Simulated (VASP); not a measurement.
Energy against volume of K$_{2}$S (antifluorite). Method: rev-vdW-DF2, VASP's PBE PAW potentials (set 64) (plane waves; VASP).

| V (Å³/atom) | E (eV/atom) |
|---|---|
| 31.361 | -1.42709 |
| 32.362 | -1.43418 |
| 33.363 | -1.43681 |
| 34.364 | -1.43563 |
| 35.365 | -1.43121 |

**Question.** Fit a third-order Birch-Murnaghan equation of state.

**Answer.** 
```
Item                                             Result
---------------------------------------  --------------
volume per atom                          33.53 Å^3/atom
bulk modulus                                   19.8 GPa
pressure derivative of the bulk modulus            4.29
lattice constant a                              7.383 Å
```

Measured: a 7.391 Å (computed value off by -0.1 %), as given by Syrotyuk et al., Condensed Matter Physics (2015), arXiv:1510.06546. The calculation is for a static lattice, while the measured a holds thermal and zero-point effects, which are part of the difference.

The compound is K2S in the antifluorite structure. It was relaxed first.
